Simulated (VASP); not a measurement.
# AlHg7F16 (a cell with a defect): single point with PBE

Crystal: AlHg7F16 (a cell with a defect).

```xyz
24
Lattice="0.0000 5.5400 5.5400 5.5400 0.0000 5.5400 5.5400 5.5400 0.0000" Properties=species:S:1:pos:R:3 pbc="T T T"
Al    0.0000    0.0000    0.0000
Hg    2.7700    2.7700    0.0000
Hg    2.7700    0.0000    2.7700
Hg    5.5400    2.7700    2.7700
Hg    0.0000    2.7700    2.7700
Hg    2.7700    5.5400    2.7700
Hg    2.7700    2.7700    5.5400
Hg    5.5400    5.5400    5.5400
F     1.2086    1.2086    1.2086
F     4.3314    4.3314    1.2086
F     4.3314    1.2086    4.3314
F     6.9570    4.1230    4.1230
F     1.2086    4.3314    4.3314
F     4.1230    6.9570    4.1230
F     4.1230    4.1230    6.9570
F     6.9570    6.9570    6.9570
F     4.1230    4.1230    4.1230
F     6.9570    6.9570    4.1230
F     6.9570    4.1230    6.9570
F     9.8714    6.7486    6.7486
F     4.1230    6.9570    6.9570
F     6.7486    9.8714    6.7486
F     6.7486    6.7486    9.8714
F     9.8714    9.8714    9.8714
```

```json
{
 "Program": "VASP 6.6.1",
 "Task": "single point",
 "Functional": "PBE",
 "Potentials or basis": "VASP PAW PBE potentials, release 64 (Al, Hg, F)",
 "Cutoff": "520 eV",
 "k mesh": "3 × 3 × 3",
 "Occupations": "fermi-dirac, width 0.01 eV",
 "Spin": "no spin polarisation"
}
```

```
Largest force          : 0.014 eV/Å
Band gap on the k mesh : 0.85 eV, indirect (least direct gap 0.96 eV)
```

Forces on the atoms (eV/Å):
```
Al   0.000  0.000  0.000
Hg   0.000  0.000  0.000
Hg   0.000  0.000  0.000
Hg   0.000  0.000  0.000
Hg   0.000  0.000  0.000
Hg   0.000  0.000  0.000
Hg   0.000  0.000  0.000
Hg   0.000  0.000  0.000
F   -0.008 -0.008 -0.008
F    0.008  0.008 -0.008
F    0.008 -0.008  0.008
F   -0.005  0.005  0.005
F   -0.008  0.008  0.008
F    0.005 -0.005  0.005
F    0.005  0.005 -0.005
F   -0.005 -0.005 -0.005
F    0.005  0.005  0.005
F   -0.005 -0.005  0.005
F   -0.005  0.005 -0.005
F    0.008 -0.008 -0.008
F    0.005 -0.005 -0.005
F   -0.008  0.008 -0.008
F   -0.008 -0.008  0.008
F    0.008  0.008  0.008
```

Levels at points of the mesh, in eV from the valence-band top:
| k point | band 95 | band 96 | band 97 | band 98 | band 99 | band 100 | band 101 | band 102 | band 103 | band 104 |
| --- | --- | --- | --- | --- | --- | --- | --- | --- | --- | --- |
| (0.00, 0.00, 0.00) | -0.12 | -0.12 | -0.10 | -0.10 | -0.10 | 0.85 | 4.28 | 4.28 | 4.28 | 4.32 |

Run time: 4.5 min on 1 thread of Intel(R) Xeon(R) Platinum 8488C (Sapphire Rapids), with other jobs on the host, peak memory 0.53 GiB.

Caveat: the cell carries a net charge on a neutralising background, which shifts energy and pressure; the cell is charged against a uniform background, so pressure and absolute levels hang on convention; spin-orbit coupling is left out, which moves the levels of the heavy elements.
